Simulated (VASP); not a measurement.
# Y2Ti2O7 (Fd-3m) in VASP: single point with PBEsol

Aim: the single point of Y2Ti2O7 with PBEsol.

All numbers are computed with VASP 6.6.1; they aren't measurements. Logs are shortened: lines on timing, memory, paths and dates and some standing lists are left out, and cuts for length are marked.

## 1. The cell of the first run

Symmetry: Fd-3m, No. 227, cubic system. Conventional cell: a = 10.371 Å, b = 10.371 Å, c = 10.371 Å, α = 90.00°, β = 90.00°, γ = 90.00°. Y (site symmetry -3m) has 8 O at 2.25 to 2.56 Å within 3.0 Å. Within 2.7 Å of Ti (site symmetry -3m) lie 6 O at 2.00 Å. Within 2.7 Å of O (site symmetry 2mm) lie 2 Ti at 2.00 Å and 2 Y at 2.56 Å and 4 O at 2.68 Å. Within 3.0 Å of O (site symmetry -43m) lie 4 Y at 2.25 Å.

## 2. Single point, PBEsol (volume scaled by 1.10, then relaxed in part)

The input, INCAR:

```
SYSTEM = Y2Ti2O7
  PREC = Accurate
  ENCUT = 520
  EDIFF = 1E-6
  ISMEAR = 0
  SIGMA = 0.02
  LREAL = Auto
  LASPH = .TRUE.
  NELM = 60
  ALGO = Normal
  ISIF = 2
  LWAVE = .FALSE.
  LCHARG = .FALSE.
  GGA = PS
  NBANDS = 105
```

The input, KPOINTS:

```
Automatic mesh
0
G
  4 4 4
  0 0 0
```

The input, POSCAR:

```
Y2Ti2O7
1.0
    0.0000000000      5.1852823963      5.1852823963
    5.1852823963      0.0000000000      5.1852823963
    5.1852823963      5.1852823963      0.0000000000
Y Ti O
4 4 14
Direct
    0.1250000000      0.1250000000      0.1250000000
    0.6250000000      0.1250000000      0.1250000000
    0.1250000000      0.1250000000      0.6250000000
    0.1250000000      0.6250000000      0.1250000000
    0.6250000000      0.6250000000      0.6250000000
    0.1250000000      0.6250000000      0.6250000000
    0.6250000000      0.6250000000      0.1250000000
    0.6250000000      0.1250000000      0.6250000000
    0.5472151123      0.9527848877      0.9527848877
    0.7027848877      0.2972151123      0.7027848877
    0.9527848877      0.5472151123      0.5472151123
    0.2972151123      0.7027848877      0.2972151123
    0.9527848877      0.5472151123      0.9527848877
    0.7027848877      0.7027848877      0.2972151123
    0.5472151123      0.9527848877      0.5472151123
    0.2972151123      0.2972151123      0.7027848877
    0.7027848877      0.2972151123      0.2972151123
    0.9527848877      0.9527848877      0.5472151123
    0.2972151123      0.7027848877      0.7027848877
    0.5472151123      0.5472151123      0.9527848877
    0.0000000000      0.0000000000      0.0000000000
    0.2500000000      0.2500000000      0.2500000000
```

Potentials or basis: VASP PAW PBE potentials, release 64 (Y_sv, Ti_sv, O).

Run with:

```sh
$ cat potpaw_PBE.64/Y_sv/POTCAR potpaw_PBE.64/Ti_sv/POTCAR potpaw_PBE.64/O/POTCAR > POTCAR
$ mpirun -np 1 vasp_std > vasp.out
```

OUTCAR:

```text
SYSTEM = Y2Ti2O7
   PREC = Accurate
   ENCUT = 520
   EDIFF = 1E-6
   ISMEAR = 0
   LREAL = Auto
   LASPH = .TRUE.
   NELM = 60
   ISIF = 2
   GGA = PS

 ion  position               nearest neighbor table
   1  0.125  0.125  0.125-  21 2.25  22 2.25  13 2.56  16 2.56  17 2.56  18 2.56   9 2.56  12 2.56
                             4 3.67   2 3.67   3 3.67   3 3.67   4 3.67   2 3.67
   2  0.625  0.125  0.125-  21 2.25  22 2.25  15 2.56  20 2.56  10 2.56  14 2.56  17 2.56   9 2.56
                             1 3.67   3 3.67   4 3.67   1 3.67   3 3.67   4 3.67
   3  0.125  0.125  0.625-  21 2.25  22 2.25  15 2.56  19 2.56  10 2.56  11 2.56  18 2.56  16 2.56
                             1 3.67   1 3.67   2 3.67   4 3.67   4 3.67   2 3.67
   4  0.125  0.625  0.125-  21 2.25  22 2.25  19 2.56  20 2.56  11 2.56  14 2.56  13 2.56  12 2.56
                             1 3.67   3 3.67   1 3.67   2 3.67   3 3.67   2 3.67
   5  0.625  0.625  0.625-  10 2.00  11 2.00  14 2.00  15 2.00  19 2.00  20 2.00
   6  0.125  0.625  0.625-  11 2.00  12 2.00  13 2.00  16 2.00  18 2.00  19 2.00
   7  0.625  0.625  0.125-   9 2.00  12 2.00  13 2.00  14 2.00  17 2.00  20 2.00
   8  0.625  0.125  0.625-   9 2.00  10 2.00  15 2.00  16 2.00  17 2.00  18 2.00
   9  0.547  0.953  0.953-   7 2.00   8 2.00   1 2.56   2 2.56
  10  0.703  0.297  0.703-   5 2.00   8 2.00   2 2.56   3 2.56
  11  0.953  0.547  0.547-   5 2.00   6 2.00   3 2.56   4 2.56
  12  0.297  0.703  0.297-   6 2.00   7 2.00   1 2.56   4 2.56
  13  0.953  0.547  0.953-   6 2.00   7 2.00   1 2.56   4 2.56
  14  0.703  0.703  0.297-   5 2.00   7 2.00   2 2.56   4 2.56
  15  0.547  0.953  0.547-   5 2.00   8 2.00   2 2.56   3 2.56
  16  0.297  0.297  0.703-   6 2.00   8 2.00   1 2.56   3 2.56
  17  0.703  0.297  0.297-   7 2.00   8 2.00   1 2.56   2 2.56
  18  0.953  0.953  0.547-   6 2.00   8 2.00   1 2.56   3 2.56
  19  0.297  0.703  0.703-   5 2.00   6 2.00   3 2.56   4 2.56
  20  0.547  0.547  0.953-   5 2.00   7 2.00   2 2.56   4 2.56
  21  0.000  0.000  0.000-   1 2.25   2 2.25   3 2.25   4 2.25
  22  0.250  0.250  0.250-   1 2.25   2 2.25   3 2.25   4 2.25

  LATTYP: Found a face centered cubic cell.
 ALAT       =    10.3705647926

  Lattice vectors:

 A1 = (   0.0000000000,   5.1852823963,   5.1852823963)
 A2 = (   5.1852823963,   0.0000000000,   5.1852823963)
 A3 = (   5.1852823963,   5.1852823963,   0.0000000000)

Analysis of symmetry for initial positions (statically):
=====================================================================
 Subroutine PRICEL returns:
 Original cell was already a primitive cell.

 Routine SETGRP: Setting up the symmetry group for a
 face centered cubic supercell.

 Subroutine GETGRP returns: Found 48 space group operations
 (whereof 24 operations were pure point group operations)
 out of a pool of 48 trial point group operations.

The static configuration has the point symmetry T_d .
 The point group associated with its full space group is O_h .

Analysis of symmetry for dynamics (positions and initial velocities):
=====================================================================
 Subroutine PRICEL returns:
 Original cell was already a primitive cell.

 Routine SETGRP: Setting up the symmetry group for a
 face centered cubic supercell.

 Subroutine GETGRP returns: Found 48 space group operations
 (whereof 24 operations were pure point group operations)
 out of a pool of 48 trial point group operations.

The dynamic configuration has the point symmetry T_d .
 The point group associated with its full space group is O_h .

 Subroutine INISYM returns: Found 48 space group operations
 (whereof 24 operations are pure point group operations),
 and found     1 'primitive' translations

----------------------------------------------------------------------------------------

                                     Primitive cell

  volume of cell :     278.8350

  direct lattice vectors                    reciprocal lattice vectors
     0.000000000  5.185282396  5.185282396    -0.096426764  0.096426764  0.096426764
     5.185282396  0.000000000  5.185282396     0.096426764 -0.096426764  0.096426764
     5.185282396  5.185282396  0.000000000     0.096426764  0.096426764 -0.096426764

  length of vectors
     7.333096690  7.333096690  7.333096690     0.167016054  0.167016054  0.167016054

  position of ions in fractional coordinates (direct lattice)
     0.125000000  0.125000000  0.125000000
     0.625000000  0.125000000  0.125000000
     0.125000000  0.125000000  0.625000000
     0.125000000  0.625000000  0.125000000
     0.625000000  0.625000000  0.625000000
     0.125000000  0.625000000  0.625000000
[... 14 lines left out ...]
     0.000000000  0.000000000  0.000000000
     0.250000000  0.250000000  0.250000000

  ion indices of the primitive-cell ions
   primitive index   ion index
                 1           1
                 2           2
                 3           3
                 4           4
                 5           5
                 6           6
[... 14 lines left out ...]
                21          21
                22          22

----------------------------------------------------------------------------------------

 KPOINTS: Automatic mesh

Automatic generation of k-mesh.
 Grid dimensions read from file:
 generate k-points for:    4    4    4

 Generating k-lattice:

  Cartesian coordinates                     Fractional coordinates (reciprocal lattice)
    -0.024106691  0.024106691  0.024106691     0.250000000  0.000000000  0.000000000
     0.024106691 -0.024106691  0.024106691     0.000000000  0.250000000  0.000000000
     0.024106691  0.024106691 -0.024106691     0.000000000  0.000000000  0.250000000

  Length of vectors
     0.041754013  0.041754013  0.041754013

  Shift w.r.t. Gamma in fractional coordinates (k-lattice)
     0.000000000  0.000000000  0.000000000

 Subroutine IBZKPT returns following result:
 ===========================================

 Found      8 irreducible k-points:

 Following reciprocal coordinates:
            Coordinates               Weight
  0.000000  0.000000  0.000000      1.000000
  0.250000  0.000000  0.000000      8.000000
  0.500000  0.000000  0.000000      4.000000
  0.250000  0.250000  0.000000      6.000000
  0.500000  0.250000  0.000000     24.000000
 -0.250000  0.250000  0.000000     12.000000
  0.500000  0.500000  0.000000      3.000000
 -0.250000  0.500000  0.250000      6.000000
   k-points           NKPTS =      8   k-points in BZ     NKDIM =      8   number of bands    NBANDS=    105
   number of dos      NEDOS =    301   number of ions     NIONS =     22
   total plane-waves  NPLWV = 175616
   dimension x,y,z NGX =    56 NGY =   56 NGZ =   56
   dimension x,y,z NGXF=   112 NGYF=  112 NGZF=  112
   ions per type =               4   4  14
   NGX,Y,Z   is equivalent  to a cutoff of  12.70, 12.70, 12.70 a.u.
   NGXF,Y,Z  is equivalent  to a cutoff of  25.39, 25.39, 25.39 a.u.
 SYSTEM =  Y2Ti2O7
   PREC   = accura    normal or accurate (medium, high low for compatibility)
   ISTART =      0    job   : 0-new  1-cont  2-samecut
   ICHARG =      2    charge: 1-file 2-atom 10-const
   ISPIN  =      1    spin polarized calculation?
   LNONCOLLINEAR =      F non collinear calculations
   LSORBIT =      F    spin-orbit coupling
   LASPH  =      T    aspherical Exc in radial PAW
   ENCUT  =  520.0 eV  38.22 Ry    6.18 a.u.  13.63 13.63 13.63*2*pi/ulx,y,z
   NELM   =     60;   NELMIN=  2; NELMDL= -5     # of ELM steps
   EDIFF  = 0.1E-05   stopping-criterion for ELM
   LREAL  =      T    real-space projection
   EDIFFG = 0.1E-04   stopping-criterion for IOM
   NSW    =      0    number of steps for IOM
   IBRION =     -1    ionic relax: 0-MD 1-quasi-New 2-CG
   NFREE  =      0    steps in history (QN), initial steepest desc. (CG)
   ISIF   =      2    stress and relaxation
   ISYM   =      2    0-nonsym 1-usesym 2-fastsym
   POTIM  = 0.5000    time-step for ionic-motion
   TEBEG  =    0.0;   TEEND  =   0.0 temperature during run
   PSTRESS=    0.0 pullay stress
   NELECT =     176.0000    total number of electrons
   NUPDOWN=      -1.0000    fix difference up-down
   EMIN   =  10.00;   EMAX   =-10.00  energy-range for DOS
   EFERMI =   0.00;   METHOD = LEGACY
   ISMEAR =     0;   SIGMA  =   0.02  broadening in eV -4-tet -1-fermi 0-gaus
   EFERMI_NEDOS =   21; number of points for ismear=-14 and -15
   IALGO  =     38    algorithm
   IMIX   =      4    mixing-type and parameters
     AMIX     =   0.40;   BMIX     =  1.00
     AMIX_MAG =   1.60;   BMIX_MAG =  1.00
  volume/ion in A,a.u.               =      12.67        85.53
  Fermi-wavevector in a.u.,A,eV,Ry     =   1.404311  2.653763 26.831906  1.972089
  Thomas-Fermi vector in A             =   2.526885
   LORBIT       =      0    0 simple, 1 ext, 2 COOP (PROOUT), +10 PAW based schemes
   GGA     = PS    functional components
   LHFCALC =     F    Hartree Fock is set to
   AEXX    =    0.0000 exact exchange contribution
   IVDW    =     0    specifies the selected vdW correction
   LEPSILON=     F    determine dielectric tensor
   LRPA    =     F    only Hartree local field effects (RPA)
 non-spin polarized calculation
 Gauss-broadening in eV      SIGMA  =   0.02
  energy-cutoff  :      520.00
  volume of cell :      278.83
 maximum number of plane-waves:      7583
 NGX is ok and might be reduce to    56
   NGX = 27   NGY = 27   NGZ = 27

 number of electron     175.9999998 magnetization

 Free energy of the ion-electron system (eV)
  ---------------------------------------------------
  ext. energy  EPLUGINS =         0.00000000
  ---------------------------------------------------
  free energy    TOTEN  =      -207.62555497 eV

  energy without entropy =     -207.62555497  energy(sigma->0) =     -207.62555497

 E-fermi :   3.3046     XC(G=0): -11.0686

 val. band max:        3.0549416953   @ k =   0.5000   0.5000   0.0000
 cond. band min:       5.6829546623   @ k =   0.0000   0.0000   0.0000
 fundamental gap:      2.6280129669
 Fermi energy:         3.3046105746

 k-point     1 :       0.0000    0.0000    0.0000
  band No.  band energies     occupation
      1     -53.2589      2.00000
      2     -53.2529      2.00000
      3     -53.2529      2.00000
      4     -53.2529      2.00000
      5     -37.7004      2.00000
      6     -37.6548      2.00000
[... 92 lines left out ...]
     99       6.7390      0.00000
    100       6.7390      0.00000

 k-point     2 :       0.2500    0.0000    0.0000
  band No.  band energies     occupation
      1     -53.2582      2.00000
      2     -53.2535      2.00000
      3     -53.2529      2.00000
      4     -53.2529      2.00000
      5     -37.6957      2.00000
      6     -37.6596      2.00000
[... 607 lines left out ...]
     99       6.9127      0.00000
    100       6.9127      0.00000

 k-point     8 :      -0.2500    0.5000    0.2500
  band No.  band energies     occupation
      1     -53.2559      2.00000
      2     -53.2559      2.00000
      3     -53.2529      2.00000
      4     -53.2529      2.00000
      5     -37.6777      2.00000
      6     -37.6777      2.00000
[... 92 lines left out ...]
     99       6.8176      0.00000
    100       6.8176      0.00000
 [bands above 100 left out]

------------------------ aborting loop because EDIFF is reached ----------------------------------------

  FORCE on cell =-STRESS in cart. coord.  units (eV):
  Direction    XX          YY          ZZ          XY          YZ          ZX
  --------------------------------------------------------------------------------------
  -------------------------------------------------------------------------------------
  Total      -26.6733661    -26.6733661    -26.6733661      0.0000000      0.0000000      0.0000000
  in kB     -153.2643583   -153.2643583   -153.2643583      0.0000000      0.0000000      0.0000000
  external PRESSURE =    -153.2643583 kB  Pullay stress =       0.0000000 kB

 VOLUME and BASIS-vectors are now :
 -----------------------------------------------------------------------------
  energy-cutoff  :      520.00
  volume of cell :      278.83
      direct lattice vectors                 reciprocal lattice vectors
     0.000000000  5.185282396  5.185282396    -0.096426764  0.096426764  0.096426764
     5.185282396  0.000000000  5.185282396     0.096426764 -0.096426764  0.096426764
     5.185282396  5.185282396  0.000000000     0.096426764  0.096426764 -0.096426764

 POSITION                                       TOTAL-FORCE (eV/Angst)
 -----------------------------------------------------------------------------------
      1.29632      1.29632      1.29632         0.000000     -0.000000     -0.000000
      1.29632      3.88896      3.88896         0.000000     -0.000000     -0.000000
      3.88896      3.88896      1.29632         0.000000     -0.000000     -0.000000
      3.88896      1.29632      3.88896         0.000000     -0.000000     -0.000000
      6.48160      6.48160      6.48160         0.000000     -0.000000     -0.000000
      6.48160      3.88896      3.88896         0.000000     -0.000000     -0.000000
[... 14 lines left out ...]
      0.00000      0.00000      0.00000         0.000000     -0.000000      0.000000
      2.59264      2.59264      2.59264         0.000000     -0.000000     -0.000000
 -----------------------------------------------------------------------------------
    total drift:                                0.000000      0.000000     -0.000000

  FREE ENERGIE OF THE ION-ELECTRON SYSTEM (eV)
  ---------------------------------------------------
  free  energy   TOTEN  =      -207.6255549660 eV

  energy  without entropy=     -207.6255549660  energy(sigma->0) =     -207.62555497
```

Wall time 10 min (1 thread of AMD EPYC 7R43 (Zen 3), shared host); peak memory 0.48 GiB.

Results:

| Item | Value |
| --- | --- |
| Free energy | -207.6256 eV |
| Pressure | -15.3 GPa |
| Largest force | 0.013 eV/Å |
| Band gap on the k mesh | 2.63 eV, indirect (least direct gap 2.68 eV) |

Forces on the atoms (eV/Å):
```
Y    0.000  0.000  0.000
Y    0.000  0.000  0.000
Y    0.000  0.000  0.000
Y    0.000  0.000  0.000
Ti   0.000  0.000  0.000
Ti   0.000  0.000  0.000
Ti   0.000  0.000  0.000
Ti   0.000  0.000  0.000
O    0.013  0.000  0.000
O    0.000  0.013  0.000
O   -0.013  0.000  0.000
O    0.000 -0.013  0.000
O    0.000  0.013  0.000
O    0.000  0.000  0.013
O    0.000 -0.013  0.000
O    0.000  0.000 -0.013
O   -0.013  0.000  0.000
O    0.000  0.000  0.013
O    0.013  0.000  0.000
O    0.000  0.000 -0.013
O    0.000  0.000  0.000
O    0.000  0.000  0.000
```

Caveat: the PAW data sets were made with another functional, which shifts forces and pressure a little.
